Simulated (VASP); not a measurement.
# ZrPbO3 (Pm-3m) in VASP: a series of runs

The runs below take ZrPbO3 through single point, with PBE.

Everything below comes from runs of VASP 6.6.1. Logs are shortened: lines on timing, memory, paths and dates and some standing lists are left out, and cuts for length are marked.

## 1. The structure

Symmetry: Pm-3m, No. 221, cubic system. The conventional cell has a = 4.209 Å, b = 4.209 Å, c = 4.209 Å, α = 90.00°, β = 90.00°, γ = 90.00°. Around Zr (site symmetry m-3m) lie 6 O at 2.10 Å. Around Pb (site symmetry m-3m) lie 12 O at 2.98 Å. Around O (site symmetry 4/mmm) lie 2 Zr at 2.10 Å.

The cell is a database's computed one.

## 2. Single point, PBE

INCAR

```
SYSTEM = ZrPbO3
PREC = Accurate ; ENCUT = 520
EDIFF = 1E-6 ; ISMEAR = 0
SIGMA = 0.05 ; LREAL = .FALSE.
LASPH = .TRUE. ; NELM = 80
ALGO = Normal ; ISIF = 2
LWAVE = .FALSE. ; LCHARG = .FALSE.
GGA = PE ; NBANDS = 30
```

KPOINTS

```
Automatic mesh
0
G
  8 8 8
  0 0 0
```

POSCAR

```
ZrPbO3
1.0
    4.2089330000      0.0000000000      0.0000000000
    0.0000000000      4.2089330000      0.0000000000
    0.0000000000      0.0000000000      4.2089330000
Zr Pb O
1 1 3
Direct
    0.0000000000      0.0000000000      0.0000000000
    0.5000000000      0.5000000000      0.5000000000
    0.5000000000      0.0000000000      0.0000000000
    0.0000000000      0.0000000000      0.5000000000
    0.0000000000      0.5000000000      0.0000000000
```

Potentials or basis: VASP PAW PBE potentials, release 64 (Zr_sv, Pb_d, O).

The run is started by

```console
$ cat potpaw_PBE.64/Zr_sv/POTCAR potpaw_PBE.64/Pb_d/POTCAR potpaw_PBE.64/O/POTCAR > POTCAR
$ mpirun -np 1 vasp_std > vasp.out
```

OUTCAR:

```text
SYSTEM = ZrPbO3
   PREC = Accurate
   ENCUT = 520
   EDIFF = 1E-6
   ISMEAR = 0
   LREAL = .FALSE.
   LASPH = .TRUE.
   NELM = 80
   ISIF = 2
   GGA = PE

 ion  position               nearest neighbor table
   1  0.000  0.000  0.000-   3 2.10   4 2.10   5 2.10   4 2.10   5 2.10   3 2.10   2 3.65   2 3.65
                             2 3.65   2 3.65   2 3.65   2 3.65   2 3.65   2 3.65
   2  0.500  0.500  0.500-   3 2.98   4 2.98   5 2.98   3 2.98   5 2.98   3 2.98   4 2.98   3 2.98
                             4 2.98   5 2.98   5 2.98   4 2.98   1 3.65   1 3.65   1 3.65   1 3.65
   3  0.500  0.000  0.000-   1 2.10   1 2.10   2 2.98   2 2.98   2 2.98   2 2.98
   4  0.000  0.000  0.500-   1 2.10   1 2.10   2 2.98   2 2.98   2 2.98   2 2.98
   5  0.000  0.500  0.000-   1 2.10   1 2.10   2 2.98   2 2.98   2 2.98   2 2.98

  LATTYP: Found a simple cubic cell.
 ALAT       =     4.2089330000

  Lattice vectors:

 A1 = (   4.2089330000,   0.0000000000,   0.0000000000)
 A2 = (   0.0000000000,   4.2089330000,   0.0000000000)
 A3 = (   0.0000000000,   0.0000000000,   4.2089330000)

Analysis of symmetry for initial positions (statically):
=====================================================================
 Subroutine PRICEL returns:
 Original cell was already a primitive cell.

 Routine SETGRP: Setting up the symmetry group for a
 simple cubic supercell.

 Subroutine GETGRP returns: Found 48 space group operations
 (whereof 48 operations were pure point group operations)
 out of a pool of 48 trial point group operations.

The static configuration has the point symmetry O_h .

Analysis of symmetry for dynamics (positions and initial velocities):
=====================================================================
 Subroutine PRICEL returns:
 Original cell was already a primitive cell.

 Routine SETGRP: Setting up the symmetry group for a
 simple cubic supercell.

 Subroutine GETGRP returns: Found 48 space group operations
 (whereof 48 operations were pure point group operations)
 out of a pool of 48 trial point group operations.

The dynamic configuration has the point symmetry O_h .

 Subroutine INISYM returns: Found 48 space group operations
 (whereof 48 operations are pure point group operations),
 and found     1 'primitive' translations

----------------------------------------------------------------------------------------

                                     Primitive cell

  volume of cell :      74.5617

  direct lattice vectors                    reciprocal lattice vectors
     4.208933000  0.000000000  0.000000000     0.237589907  0.000000000  0.000000000
[... 93 lines left out ...]
   LREAL  =      F    real-space projection
   EDIFFG = 0.1E-04   stopping-criterion for IOM
   NSW    =      0    number of steps for IOM
   IBRION =     -1    ionic relax: 0-MD 1-quasi-New 2-CG
   NFREE  =      0    steps in history (QN), initial steepest desc. (CG)
   ISIF   =      2    stress and relaxation
   ISYM   =      2    0-nonsym 1-usesym 2-fastsym
   POTIM  = 0.5000    time-step for ionic-motion
   TEBEG  =    0.0;   TEEND  =   0.0 temperature during run
   PSTRESS=    0.0 pullay stress
   NELECT =      44.0000    total number of electrons
   NUPDOWN=      -1.0000    fix difference up-down
   EMIN   =  10.00;   EMAX   =-10.00  energy-range for DOS
   EFERMI =   0.00;   METHOD = LEGACY
   ISMEAR =     0;   SIGMA  =   0.05  broadening in eV -4-tet -1-fermi 0-gaus
   EFERMI_NEDOS =   21; number of points for ismear=-14 and -15
   IALGO  =     38    algorithm
   IMIX   =      4    mixing-type and parameters
     AMIX     =   0.40;   BMIX     =  1.00
     AMIX_MAG =   1.60;   BMIX_MAG =  1.00
  volume/ion in A,a.u.               =      14.91       100.63
  Fermi-wavevector in a.u.,A,eV,Ry     =   1.373158  2.594892 25.654625  1.885562
  Thomas-Fermi vector in A             =   2.498700
   LORBIT       =      0    0 simple, 1 ext, 2 COOP (PROOUT), +10 PAW based schemes
   GGA     = PE    functional components
   LHFCALC =     F    Hartree Fock is set to
   AEXX    =    0.0000 exact exchange contribution
   IVDW    =     0    specifies the selected vdW correction
   LEPSILON=     F    determine dielectric tensor
   LRPA    =     F    only Hartree local field effects (RPA)
 non-spin polarized calculation
 Gauss-broadening in eV      SIGMA  =   0.05
  energy-cutoff  :      520.00
  volume of cell :       74.56
 maximum number of plane-waves:      2022
 NGX is ok and might be reduce to    32
   NGX = 15   NGY = 15   NGZ = 15

 number of electron      43.9999989 magnetization

 Free energy of the ion-electron system (eV)
  ---------------------------------------------------
  ext. energy  EPLUGINS =         0.00000000
  ---------------------------------------------------
  free energy    TOTEN  =       -39.18979623 eV

  energy without entropy =      -39.18979623  energy(sigma->0) =      -39.18979623

 E-fermi :   5.3678     XC(G=0): -10.7754

 val. band max:        5.1057680604   @ k =   0.5000   0.5000   0.0000
 cond. band min:       7.3855784985   @ k =   0.5000   0.0000   0.0000
 fundamental gap:      2.2798104381
 Fermi energy:         5.3677602111

 k-point     1 :       0.0000    0.0000    0.0000
  band No.  band energies     occupation
      1     -42.0777      2.00000
      2     -20.2029      2.00000
      3     -20.2029      2.00000
      4     -20.2029      2.00000
      5     -11.5530      2.00000
      6     -11.2251      2.00000
[... 781 lines left out ...]
     29      13.7379      0.00000
     30      16.5420      0.00000

 [... further k-points ...]
[... 5 lines left out ...]
  --------------------------------------------------------------------------------------
  -------------------------------------------------------------------------------------
  Total       -1.0833283     -1.0833283     -1.0833283     -0.0000000      0.0000000     -0.0000000
  in kB      -23.2784799    -23.2784799    -23.2784799     -0.0000000      0.0000000     -0.0000000
  external PRESSURE =     -23.2784799 kB  Pullay stress =       0.0000000 kB

 VOLUME and BASIS-vectors are now :
 -----------------------------------------------------------------------------
  energy-cutoff  :      520.00
  volume of cell :       74.56
      direct lattice vectors                 reciprocal lattice vectors
     4.208933000  0.000000000  0.000000000     0.237589907  0.000000000  0.000000000
     0.000000000  4.208933000  0.000000000     0.000000000  0.237589907  0.000000000
     0.000000000  0.000000000  4.208933000     0.000000000  0.000000000  0.237589907

 POSITION                                       TOTAL-FORCE (eV/Angst)
 -----------------------------------------------------------------------------------
      0.00000      0.00000      0.00000         0.000000      0.000000      0.000000
      2.10447      2.10447      2.10447         0.000000      0.000000      0.000000
      2.10447      0.00000      0.00000         0.000000      0.000000      0.000000
      0.00000      0.00000      2.10447         0.000000      0.000000      0.000000
      0.00000      2.10447      0.00000         0.000000      0.000000      0.000000
 -----------------------------------------------------------------------------------
    total drift:                                0.000000      0.000000     -0.000000

  FREE ENERGIE OF THE ION-ELECTRON SYSTEM (eV)
  ---------------------------------------------------
  free  energy   TOTEN  =       -39.1897962285 eV

  energy  without entropy=      -39.1897962285  energy(sigma->0) =      -39.18979623
```

OSZICAR:

```text
N       E                     dE             d eps       ncg     rms          rms(c)
DAV:   1     0.528145122100E+03    0.52815E+03   -0.22948E+04  2100   0.167E+03
DAV:   2     0.135340214552E+02   -0.51461E+03   -0.48316E+03  2304   0.465E+02
DAV:   3    -0.448558690060E+02   -0.58390E+02   -0.57035E+02  2636   0.164E+02
DAV:   4    -0.478074869275E+02   -0.29516E+01   -0.29451E+01  3466   0.334E+01
DAV:   5    -0.478879630587E+02   -0.80476E-01   -0.80443E-01  2860   0.448E+00    0.279E+01
DAV:   6    -0.394962395779E+02    0.83917E+01   -0.42026E+01  2796   0.405E+01    0.104E+01
DAV:   7    -0.392646468108E+02    0.23159E+00   -0.32475E+00  2746   0.110E+01    0.863E+00
DAV:   8    -0.392210051307E+02    0.43642E-01   -0.73782E-01  2716   0.861E+00    0.461E+00
DAV:   9    -0.391887270722E+02    0.32278E-01   -0.13403E-01  3024   0.285E+00    0.464E-01
DAV:  10    -0.391912161697E+02   -0.24891E-02   -0.17373E-02  2692   0.144E+00    0.908E-01
DAV:  11    -0.391897488558E+02    0.14673E-02   -0.46715E-03  2548   0.868E-01    0.364E-02
DAV:  12    -0.391897901084E+02   -0.41253E-04   -0.29498E-04  2886   0.105E-01    0.341E-02
DAV:  13    -0.391897967351E+02   -0.66267E-05   -0.24676E-05  2960   0.474E-02    0.363E-03
DAV:  14    -0.391897962285E+02    0.50662E-06   -0.20626E-06  2250   0.952E-03
   1 F= -.39189796E+02 E0= -.39189796E+02  d E =-.462423E-15
```

stdout:

```text
POSCAR found type information on POSCAR ZrPbO
 POSCAR found :  3 types and       5 ions
 scaLAPACK will be used
 LDA part: xc-table for (Slater+PW92), standard interpolation
 POSCAR, INCAR and KPOINTS ok, starting setup
 FFT: planning ... GRIDC
 FFT: planning ... GRID_SOFT
 FFT: planning ... GRID
 WAVECAR not read
 entering main loop
```

Wall time 75 s (1 thread of Intel Xeon Platinum 8488C (Sapphire Rapids), shared host); peak memory 0.22 GiB.

Results:

- Free energy: -39.1898 eV
- Pressure: -2.3 GPa
- Band gap on the k mesh: 2.28 eV, indirect (least direct gap 2.43 eV)

Caveat: spin-orbit coupling is left out, which as a rule narrows the gap of such compounds by several tenths of an eV. A k mesh can miss the band edges.

## 3. Single point, PBE

INCAR

```
SYSTEM = ZrPbO3
ALGO = Fast ; EDIFF = 1E-6
ENCUT = 520 ; GGA = PE
ISIF = 2 ; ISMEAR = 0
LASPH = .True. ; LCHARG = .False.
LREAL = .False. ; LWAVE = .False.
NBANDS = 30 ; NELM = 100
PREC = Accurate ; SIGMA = 0.05
```

KPOINTS

```
k-points
0
Gamma
  6 6 6
  0 0 0
```

POSCAR is that of step 2.

Potentials or basis: VASP PAW PBE potentials, release 64 (Zr_sv, Pb_d, O).

The run is started by

```console
$ cat potpaw_PBE.64/Zr_sv/POTCAR potpaw_PBE.64/Pb_d/POTCAR potpaw_PBE.64/O/POTCAR > POTCAR
$ mpirun -np 1 vasp_std > vasp.out
```

Run time: 1.8 min. Hardware: 1 thread of Intel Xeon Platinum 8488C (Sapphire Rapids), shared host; peak memory 0.2 GiB.

The run converged. Its results:

- Free energy: -39.1893 eV
- Pressure: -2.3 GPa
- Band gap on the k mesh: 2.29 eV, indirect (least direct gap 2.43 eV)

Levels at points of the mesh, in eV from the valence-band top:
| k point | band 19 | band 20 | band 21 | band 22 | band 23 | band 24 | band 25 | band 26 |
| --- | --- | --- | --- | --- | --- | --- | --- | --- |
| (0.00, 0.00, 0.00) | -0.95 | -0.47 | -0.47 | -0.47 | 3.61 | 3.61 | 3.61 | 6.15 |
| (0.50, 0.00, 0.00) | -1.18 | -0.49 | -0.49 | -0.15 | 2.29 | 3.66 | 4.89 | 4.89 |
| (0.50, 0.50, 0.00) | -1.95 | -1.66 | -0.88 | 0.00 | 4.19 | 4.26 | 4.26 | 5.65 |
| (0.50, 0.50, 0.50) | -3.48 | -0.02 | -0.02 | -0.02 | 5.43 | 5.43 | 5.43 | 6.87 |

Caveat: spin-orbit coupling is left out, which as a rule narrows the gap of such compounds by several tenths of an eV. A k mesh can miss the band edges.
